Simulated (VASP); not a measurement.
# CdCu3 (Pm-3m) in VASP: further runs, part 2 of 3

VASP 6.6.1. The steps go on from the part before.

**3. Single point, r2SCAN (12.72 Å³/atom)**

This run uses another cell than the first one, of 12.72 Å³/atom.

POSCAR

```
CdCu3
1.0
    3.7056103391      0.0000000000      0.0000000000
    0.0000000000      3.7056103391      0.0000000000
    0.0000000000      0.0000000000      3.7056103391
Cd Cu
1 3
Direct
    0.0000000000      0.0000000000      0.0000000000
    0.0000000000      0.5000000000      0.5000000000
    0.5000000000      0.0000000000      0.5000000000
    0.5000000000      0.5000000000      0.0000000000
```

INCAR.step1

```
SYSTEM = CdCu3
PREC = Accurate ; ENCUT = 520
ISMEAR = 0 ; SIGMA = 0.1
LREAL = .False. ; LASPH = .True.
NELM = 60 ; NBANDS = 30
GGA = PE ; ALGO = Normal
EDIFF = 1E-4 ; LWAVE = .True.
LCHARG = .False.
```

INCAR.step2

```
SYSTEM = CdCu3
PREC = Accurate ; ENCUT = 520
EDIFF = 1E-6 ; ISMEAR = 0
SIGMA = 0.1 ; LREAL = .False.
LASPH = .True. ; NELM = 60
ALGO = Normal ; ISIF = 2
LWAVE = .False. ; LCHARG = .False.
METAGGA = R2SCAN ; LMIXTAU = .True.
NBANDS = 30 ; ISTART = 1
```

KPOINTS

```
regular mesh
0
Gamma
  12 12 12
  0 0 0
```

Potentials or basis: VASP PAW PBE potentials, release 64 (Cd, Cu).

Started as:

```sh
$ cat potpaw_PBE.64/Cd/POTCAR potpaw_PBE.64/Cu/POTCAR > POTCAR
$ cp INCAR.step1 INCAR
$ mpirun -np 1 vasp_std > vasp.out
$ cp INCAR.step2 INCAR
$ mpirun -np 1 vasp_std > vasp.out
```

OUTCAR:

```text
SYSTEM = CdCu3
   PREC = Accurate
   ENCUT = 520
   EDIFF = 1E-6
   ISMEAR = 0
   LREAL = .False.
   LASPH = .True.
   NELM = 60
   ISIF = 2
   METAGGA = R2SCAN
   ISTART = 1

 ion  position               nearest neighbor table
   1  0.000  0.000  0.000-   2 2.62   3 2.62   4 2.62   2 2.62   3 2.62   2 2.62   4 2.62   2 2.62
                             3 2.62   4 2.62   3 2.62   4 2.62
   2  0.000  0.500  0.500-   1 2.62   3 2.62   4 2.62   1 2.62   4 2.62   1 2.62   3 2.62   1 2.62
                             3 2.62   4 2.62   4 2.62   3 2.62
   3  0.500  0.000  0.500-   1 2.62   2 2.62   4 2.62   1 2.62   4 2.62   2 2.62   4 2.62   4 2.62
                             1 2.62   2 2.62   1 2.62   2 2.62
   4  0.500  0.500  0.000-   1 2.62   2 2.62   3 2.62   2 2.62   3 2.62   1 2.62   3 2.62   3 2.62
                             1 2.62   2 2.62   2 2.62   1 2.62

  LATTYP: Found a simple cubic cell.
 ALAT       =     3.7056103391

  Lattice vectors:

 A1 = (   3.7056103391,   0.0000000000,   0.0000000000)
 A2 = (   0.0000000000,   3.7056103391,   0.0000000000)
 A3 = (   0.0000000000,   0.0000000000,   3.7056103391)

Analysis of symmetry for initial positions (statically):
=====================================================================
 Subroutine PRICEL returns:
 Original cell was already a primitive cell.

 Routine SETGRP: Setting up the symmetry group for a
 simple cubic supercell.

 Subroutine GETGRP returns: Found 48 space group operations
 (whereof 48 operations were pure point group operations)
 out of a pool of 48 trial point group operations.

The static configuration has the point symmetry O_h .

Analysis of symmetry for dynamics (positions and initial velocities):
=====================================================================
 Subroutine PRICEL returns:
 Original cell was already a primitive cell.

 Routine SETGRP: Setting up the symmetry group for a
 simple cubic supercell.

 Subroutine GETGRP returns: Found 48 space group operations
 (whereof 48 operations were pure point group operations)
 out of a pool of 48 trial point group operations.

The dynamic configuration has the point symmetry O_h .

 Subroutine INISYM returns: Found 48 space group operations
 (whereof 48 operations are pure point group operations),
 and found     1 'primitive' translations

----------------------------------------------------------------------------------------

                                     Primitive cell

  volume of cell :      50.8838

  direct lattice vectors                    reciprocal lattice vectors
     3.705610339  0.000000000  0.000000000     0.269861078  0.000000000  0.000000000
     0.000000000  3.705610339  0.000000000     0.000000000  0.269861078  0.000000000
     0.000000000  0.000000000  3.705610339     0.000000000  0.000000000  0.269861078

  length of vectors
     3.705610339  3.705610339  3.705610339     0.269861078  0.269861078  0.269861078

  position of ions in fractional coordinates (direct lattice)
     0.000000000  0.000000000  0.000000000
     0.000000000  0.500000000  0.500000000
     0.500000000  0.000000000  0.500000000
     0.500000000  0.500000000  0.000000000

  ion indices of the primitive-cell ions
   primitive index   ion index
                 1           1
                 2           2
                 3           3
                 4           4
[... 28 lines left out ...]
            Coordinates               Weight
  0.000000  0.000000  0.000000      1.000000
  0.083333  0.000000  0.000000      6.000000
  0.166667  0.000000  0.000000      6.000000
  0.250000  0.000000  0.000000      6.000000
  0.333333  0.000000  0.000000      6.000000
  0.416667  0.000000  0.000000      6.000000
[... 16 lines left out ...]
  0.333333  0.333333  0.000000     12.000000
  0.416667  0.333333  0.000000     24.000000
 [... further k-points ...]
   k-points           NKPTS =     84   k-points in BZ     NKDIM =     84   number of bands    NBANDS=     30
   number of dos      NEDOS =    301   number of ions     NIONS =      4
   total plane-waves  NPLWV =  21952
   dimension x,y,z NGX =    28 NGY =   28 NGZ =   28
   dimension x,y,z NGXF=    56 NGYF=   56 NGZF=   56
   ions per type =               1   3
   NGX,Y,Z   is equivalent  to a cutoff of  12.56, 12.56, 12.56 a.u.
   NGXF,Y,Z  is equivalent  to a cutoff of  25.12, 25.12, 25.12 a.u.
 SYSTEM =  CdCu3
   PREC   = accura    normal or accurate (medium, high low for compatibility)
   ISTART =      1    job   : 0-new  1-cont  2-samecut
   ICHARG =      0    charge: 1-file 2-atom 10-const
   ISPIN  =      1    spin polarized calculation?
   LNONCOLLINEAR =      F non collinear calculations
   LSORBIT =      F    spin-orbit coupling
   LASPH  =      T    aspherical Exc in radial PAW
   ENCUT  =  520.0 eV  38.22 Ry    6.18 a.u.   6.89  6.89  6.89*2*pi/ulx,y,z
   NELM   =     60;   NELMIN=  2; NELMDL=  0     # of ELM steps
   EDIFF  = 0.1E-05   stopping-criterion for ELM
   LREAL  =      F    real-space projection
   EDIFFG = 0.1E-04   stopping-criterion for IOM
   NSW    =      0    number of steps for IOM
   IBRION =     -1    ionic relax: 0-MD 1-quasi-New 2-CG
   NFREE  =      0    steps in history (QN), initial steepest desc. (CG)
   ISIF   =      2    stress and relaxation
   ISYM   =      2    0-nonsym 1-usesym 2-fastsym
   POTIM  = 0.5000    time-step for ionic-motion
   TEBEG  =    0.0;   TEEND  =   0.0 temperature during run
   PSTRESS=    0.0 pullay stress
   NELECT =      45.0000    total number of electrons
   NUPDOWN=      -1.0000    fix difference up-down
   EMIN   =  10.00;   EMAX   =-10.00  energy-range for DOS
   EFERMI =   0.00;   METHOD = LEGACY
   ISMEAR =     0;   SIGMA  =   0.10  broadening in eV -4-tet -1-fermi 0-gaus
   EFERMI_NEDOS =   21; number of points for ismear=-14 and -15
   IALGO  =     38    algorithm
   IMIX   =      4    mixing-type and parameters
     AMIX     =   0.40;   BMIX     =  1.00
     AMIX_MAG =   1.60;   BMIX_MAG =  1.00
  volume/ion in A,a.u.               =      12.72        85.85
  Fermi-wavevector in a.u.,A,eV,Ry     =   1.571397  2.969510 33.596710  2.469289
  Thomas-Fermi vector in A             =   2.672987
   LORBIT       =      0    0 simple, 1 ext, 2 COOP (PROOUT), +10 PAW based schemes
   METAGGA = R2SCAN    functional components
   LHFCALC =     F    Hartree Fock is set to
   AEXX    =    0.0000 exact exchange contribution
   IVDW    =     0    specifies the selected vdW correction
   LEPSILON=     F    determine dielectric tensor
   LRPA    =     F    only Hartree local field effects (RPA)
 non-spin polarized calculation
 Gauss-broadening in eV      SIGMA  =   0.10
  energy-cutoff  :      520.00
  volume of cell :       50.88
 maximum number of plane-waves:      1406
 NGX is ok and might be reduce to    28
   NGX = 13   NGY = 13   NGZ = 13

 number of electron      45.0000111 magnetization

 Free energy of the ion-electron system (eV)
  ---------------------------------------------------
  ext. energy  EPLUGINS =         0.00000000
  ---------------------------------------------------
  free energy    TOTEN  =       -52.16370800 eV

  energy without entropy =      -52.15921903  energy(sigma->0) =      -52.16146352

 E-fermi :   6.8550     XC(G=0): -13.8181

 val. band max:        6.8404403171   @ k =   0.3333   0.2500   0.0000
 cond. band min:       6.8620804372   @ k =   0.2500   0.2500   0.2500
 fundamental gap:      0.0216401202
 Fermi energy:         6.8549500032

 k-point     1 :       0.0000    0.0000    0.0000
  band No.  band energies     occupation
      1      -3.5544      2.00000
      2      -3.1784      2.00000
      3      -3.1784      2.00000
      4      -2.7676      2.00000
      5      -2.7676      2.00000
      6      -2.7676      2.00000
[... 781 lines left out ...]
     29      17.2851      0.00000
     30      18.1026      0.00000

 [... further k-points ...]

------------------------ aborting loop because EDIFF is reached ----------------------------------------

  FORCE on cell =-STRESS in cart. coord.  units (eV):
  Direction    XX          YY          ZZ          XY          YZ          ZX
  --------------------------------------------------------------------------------------
  -------------------------------------------------------------------------------------
  Total        3.3646710      3.3646710      3.3646710      0.0000000      0.0000000     -0.0000000
  in kB      105.9434085    105.9434085    105.9434085      0.0000000      0.0000000     -0.0000000
  external PRESSURE =     105.9434085 kB  Pullay stress =       0.0000000 kB

 VOLUME and BASIS-vectors are now :
 -----------------------------------------------------------------------------
  energy-cutoff  :      520.00
  volume of cell :       50.88
      direct lattice vectors                 reciprocal lattice vectors
     3.705610339  0.000000000  0.000000000     0.269861078  0.000000000  0.000000000
     0.000000000  3.705610339  0.000000000     0.000000000  0.269861078  0.000000000
     0.000000000  0.000000000  3.705610339     0.000000000  0.000000000  0.269861078

 POSITION                                       TOTAL-FORCE (eV/Angst)
 -----------------------------------------------------------------------------------
      0.00000      0.00000      0.00000         0.000000      0.000000      0.000000
      0.00000      1.85281      1.85281         0.000000      0.000000      0.000000
      1.85281      0.00000      1.85281         0.000000      0.000000      0.000000
      1.85281      1.85281      0.00000         0.000000      0.000000      0.000000
 -----------------------------------------------------------------------------------
    total drift:                                0.000000      0.000000      0.000000

  FREE ENERGIE OF THE ION-ELECTRON SYSTEM (eV)
  ---------------------------------------------------
  free  energy   TOTEN  =       -52.1637080020 eV

  energy  without entropy=      -52.1592190337  energy(sigma->0) =      -52.16146352
```

Wall time 12 min (1 thread of Oxide Virtual Turin-like, shared host); peak memory 0.21 GiB.

What came out:

```yaml
Free_energy: -52.1637 eV
Pressure: 10.6 GPa
Band_gap_on_the_k_mesh: zero (an odd number of electrons rules out a gap without spin polarisation)
```

Levels at points of the mesh, in eV from the Fermi level:
```csv
k point,band 19,band 20,band 21,band 22,band 23,band 24,band 25,band 26
"(0.00, 0.00, 0.00)",-1.96,-1.96,-1.96,0.65,0.65,0.65,6.33,6.33
"(0.50, 0.00, 0.00)",-2.80,-2.77,-2.40,-1.96,5.32,5.32,5.59,5.59
"(0.50, 0.50, 0.00)",-2.75,-2.62,-1.66,-1.48,-0.97,-0.97,8.91,9.10
"(0.50, 0.50, 0.50)",-2.13,-2.13,-2.03,-2.03,-2.03,-1.42,2.76,2.95
```

Caveat: the cell stands under pressure; the PAW data sets were made with another functional, which shifts forces and pressure a little.

**4. Single point, r2SCAN (13.13 Å³/atom)**

This run uses another cell than the first one, of 13.13 Å³/atom.

POSCAR

```
CdCu3
1.0
    3.7446196303      0.0000000000      0.0000000000
    0.0000000000      3.7446196303      0.0000000000
    0.0000000000      0.0000000000      3.7446196303
Cd Cu
1 3
Direct
    0.0000000000      0.0000000000      0.0000000000
    0.0000000000      0.5000000000      0.5000000000
    0.5000000000      0.0000000000      0.5000000000
    0.5000000000      0.5000000000      0.0000000000
```

INCAR.step1

```
SYSTEM = CdCu3
PREC     = Accurate       ! precision mode
ENCUT    = 520            ! plane-wave cutoff, eV
ISMEAR   = 0              ! smearing method
SIGMA    = 0.1            ! smearing width, eV
LREAL    = .False.        ! projectors in reciprocal space
LASPH    = .True.         ! aspherical terms in the spheres
NELM     = 80             ! most SCF steps
NBANDS   = 30             ! bands
GGA      = PE             ! functional
ALGO     = Normal         ! electronic algorithm
EDIFF    = 1E-4           ! SCF threshold, eV
LWAVE    = .True.         ! write WAVECAR
LCHARG   = .False.        ! write CHGCAR
```

INCAR.step2

```
SYSTEM = CdCu3
PREC     = Accurate       ! precision mode
ENCUT    = 520            ! plane-wave cutoff, eV
EDIFF    = 1E-6           ! SCF threshold, eV
ISMEAR   = 0              ! smearing method
SIGMA    = 0.1            ! smearing width, eV
LREAL    = .False.        ! projectors in reciprocal space
LASPH    = .True.         ! aspherical terms in the spheres
NELM     = 80             ! most SCF steps
ALGO     = Normal         ! electronic algorithm
ISIF     = 2              ! what is computed and relaxed
LWAVE    = .False.        ! write WAVECAR
LCHARG   = .True.         ! write CHGCAR
METAGGA  = R2SCAN         ! meta-GGA
LMIXTAU  = .True.       
LELF     = .True.         ! ELF
LVHAR    = .True.       
NBANDS   = 30             ! bands
ISTART   = 1
```

KPOINTS is that of step 3.

Potentials or basis: VASP PAW PBE potentials, release 64 (Cd, Cu).

Started as:

```sh
$ cat potpaw_PBE.64/Cd/POTCAR potpaw_PBE.64/Cu/POTCAR > POTCAR
$ cp INCAR.step1 INCAR
$ mpirun -np 1 vasp_std > vasp.out
$ cp INCAR.step2 INCAR
$ mpirun -np 1 vasp_std > vasp.out
```

OUTCAR:

```text
SYSTEM = CdCu3
   PREC = Accurate
   ENCUT = 520
   EDIFF = 1E-6
   ISMEAR = 0
   LREAL = .False.
   LASPH = .True.
   NELM = 80
   ISIF = 2
   METAGGA = R2SCAN
   ISTART = 1

 ion  position               nearest neighbor table
   1  0.000  0.000  0.000-   2 2.65   3 2.65   4 2.65   2 2.65   3 2.65   2 2.65   4 2.65   2 2.65
                             3 2.65   4 2.65   3 2.65   4 2.65
   2  0.000  0.500  0.500-   1 2.65   3 2.65   4 2.65   1 2.65   4 2.65   1 2.65   3 2.65   1 2.65
                             3 2.65   4 2.65   4 2.65   3 2.65
   3  0.500  0.000  0.500-   1 2.65   2 2.65   4 2.65   1 2.65   4 2.65   2 2.65   4 2.65   4 2.65
                             1 2.65   2 2.65   1 2.65   2 2.65
   4  0.500  0.500  0.000-   1 2.65   2 2.65   3 2.65   2 2.65   3 2.65   1 2.65   3 2.65   3 2.65
                             1 2.65   2 2.65   2 2.65   1 2.65

  LATTYP: Found a simple cubic cell.
 ALAT       =     3.7446196303

  Lattice vectors:

 A1 = (   3.7446196303,   0.0000000000,   0.0000000000)
 A2 = (   0.0000000000,   3.7446196303,   0.0000000000)
 A3 = (   0.0000000000,   0.0000000000,   3.7446196303)

Analysis of symmetry for initial positions (statically):
[... 178 lines left out ...]
 E-fermi :   6.4907     XC(G=0): -13.6067

 val. band max:        6.4887489157   @ k =   0.2500   0.2500   0.2500
 cond. band min:       6.5285910399   @ k =   0.3333   0.2500   0.0833
 fundamental gap:      0.0398421242
 Fermi energy:         6.4907452536

 k-point     1 :       0.0000    0.0000    0.0000
  band No.  band energies     occupation
      1      -3.6501      2.00000
      2      -3.3868      2.00000
      3      -3.3868      2.00000
      4      -3.0090      2.00000
      5      -3.0090      2.00000
      6      -3.0090      2.00000
[... 781 lines left out ...]
     29      16.7089      0.00000
     30      17.4896      0.00000

 [... further k-points ...]

------------------------ aborting loop because EDIFF is reached ----------------------------------------

  FORCE on cell =-STRESS in cart. coord.  units (eV):
  Direction    XX          YY          ZZ          XY          YZ          ZX
  --------------------------------------------------------------------------------------
  -------------------------------------------------------------------------------------
  Total        1.7390057      1.7390057      1.7390057     -0.0000000      0.0000000      0.0000000
  in kB       53.0625915     53.0625915     53.0625915     -0.0000000      0.0000000      0.0000000
  external PRESSURE =      53.0625915 kB  Pullay stress =       0.0000000 kB

 VOLUME and BASIS-vectors are now :
 -----------------------------------------------------------------------------
  energy-cutoff  :      520.00
  volume of cell :       52.51
      direct lattice vectors                 reciprocal lattice vectors
     3.744619630  0.000000000  0.000000000     0.267049820  0.000000000  0.000000000
     0.000000000  3.744619630  0.000000000     0.000000000  0.267049820  0.000000000
     0.000000000  0.000000000  3.744619630     0.000000000  0.000000000  0.267049820

 POSITION                                       TOTAL-FORCE (eV/Angst)
 -----------------------------------------------------------------------------------
      0.00000      0.00000      0.00000         0.000000      0.000000      0.000000
      0.00000      1.87231      1.87231         0.000000      0.000000      0.000000
      1.87231      0.00000      1.87231         0.000000      0.000000      0.000000
      1.87231      1.87231      0.00000         0.000000      0.000000      0.000000
 -----------------------------------------------------------------------------------
    total drift:                                0.000000      0.000000      0.000000

  FREE ENERGIE OF THE ION-ELECTRON SYSTEM (eV)
  ---------------------------------------------------
  free  energy   TOTEN  =       -52.2446890664 eV

  energy  without entropy=      -52.2399643631  energy(sigma->0) =      -52.24232671
```

Wall time 12 min (1 thread of Oxide Virtual Turin-like, shared host); peak memory 0.21 GiB.

Results:

```yaml
Free_energy: -52.2447 eV
Pressure: 5.3 GPa
Band_gap_on_the_k_mesh: zero (an odd number of electrons rules out a gap without spin polarisation)
```

Caveat: the cell stands under pressure; the PAW data sets were made with another functional, which shifts forces and pressure a little.

**5. Single point, r2SCAN**

This run uses another cell than the first one, of 13.53 Å³/atom.

POSCAR

```
CdCu3
1.0
    3.7828326740      0.0000000000      0.0000000000
    0.0000000000      3.7828326740      0.0000000000
    0.0000000000      0.0000000000      3.7828326740
Cd Cu
1 3
Direct
    0.0000000000      0.0000000000      0.0000000000
    0.0000000000      0.5000000000      0.5000000000
    0.5000000000      0.0000000000      0.5000000000
    0.5000000000      0.5000000000      0.0000000000
```

INCAR.step1

```
  ALGO = Normal
  EDIFF = 1E-4
  ENCUT = 520
  GGA = PE
  ISMEAR = 0
  LASPH = True
  LCHARG = False
  LREAL = False
  LWAVE = True
  NBANDS = 30
  NELM = 100
  PREC = Accurate
  SIGMA = 0.1
```

INCAR.step2

```
  ALGO = Normal
  EDIFF = 1E-6
  ENCUT = 520
  ISIF = 2
  ISMEAR = 0
  ISTART = 1
  LASPH = True
  LCHARG = True
  LELF = True
  LMIXTAU = True
  LREAL = False
  LVHAR = True
  LWAVE = False
  METAGGA = R2SCAN
  NBANDS = 30
  NELM = 100
  PREC = Accurate
  SIGMA = 0.1
```

KPOINTS

```
k-points
0
Gamma
  12 12 12
```

Started as:

```sh
$ cat potpaw_PBE.64/Cd/POTCAR potpaw_PBE.64/Cu/POTCAR > POTCAR
$ cp INCAR.step1 INCAR
$ mpirun -np 1 vasp_std > vasp.out
$ cp INCAR.step2 INCAR
$ mpirun -np 1 vasp_std > vasp.out
```

Wall time 10 min (1 thread of Oxide Virtual Turin-like, shared host); peak memory 0.22 GiB.

The run converged. Its results:

```
Free energy            : -52.2764 eV
Pressure               : 0.9 GPa
Band gap on the k mesh : zero (an odd number of electrons rules out a gap without spin polarisation)
```

Levels at points of the mesh, in eV from the Fermi level:
```tsv
k point	band 18	band 19	band 20	band 21	band 22	band 23	band 24	band 25	band 26	band 27
(0.00, 0.00, 0.00)	-2.11	-1.89	-1.89	-1.89	0.73	0.73	0.73	5.93	5.93	6.01
(0.50, 0.00, 0.00)	-2.68	-2.66	-2.62	-2.29	-1.89	5.11	5.11	5.39	5.39	7.20
(0.50, 0.50, 0.00)	-2.79	-2.60	-2.48	-1.65	-1.45	-0.96	-0.96	8.60	8.69	8.74
(0.50, 0.50, 0.50)	-2.04	-2.04	-2.04	-1.80	-1.80	-1.80	-1.19	2.46	2.69	2.69
```

Caveat: the PAW data sets were made with another functional, which shifts forces and pressure a little.

(Part 2 of 3 ends here.)

The gap in the log of VASP goes by the Fermi energy; the results here count the filled bands.